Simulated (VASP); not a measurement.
Write the native input for VASP 6.6.1 that does the following.

* Task: single point
* Functional: PBEsol
* Potentials or basis: VASP PAW PBE potentials, release 64 (Ba_sv, Hg)
* Cutoff: 500 eV
* k mesh: 10 × 10 × 10
* Occupations: gaussian, width 0.02 eV
* Spin: no spin polarisation
* Dipole correction: no
* Further INCAR settings: ALGO = Normal; EDIFF = 1e-06; NBANDS = 18

The structure of BaHg lies in POSCAR:

```
BaHg
1.0
    4.0885868310      0.0000000000      0.0000000000
    0.0000000000      4.0885868310      0.0000000000
    0.0000000000      0.0000000000      4.0885868310
Ba Hg
1 1
Direct
    0.0000000000      0.0000000000      0.0000000000
    0.5000000000      0.5000000000      0.5000000000
```

One way to write it, as run:

INCAR

```
PREC = Accurate
ENCUT = 500
EDIFF = 1E-6
ISMEAR = 0
SIGMA = 0.02
LREAL = F
LASPH = T
NELM = 120
ALGO = Normal
ISIF = 2
LWAVE = F
LCHARG = F
GGA = PS
NBANDS = 18
GGA_COMPAT = F
```

KPOINTS

```
regular mesh
0
Gamma
  10 10 10
```

Potentials or basis: VASP PAW PBE potentials, release 64 (Ba_sv, Hg).

Launch:

```sh
$ cat potpaw_PBE.64/Ba_sv/POTCAR potpaw_PBE.64/Hg/POTCAR > POTCAR
$ mpirun -np 1 vasp_std > vasp.out
```

It gave:

- Pressure: 0.4 GPa
- Band gap on the k mesh: zero (bands 11 and 12 overlap by 2.22 eV)

Caveat: the PAW data sets were made with another functional, which shifts forces and pressure a little; spin-orbit coupling is left out, which moves the levels of the heavy elements.

It took 40 s on 1 thread of Intel Xeon 8481C (shared host), peak memory 0.22 GiB.
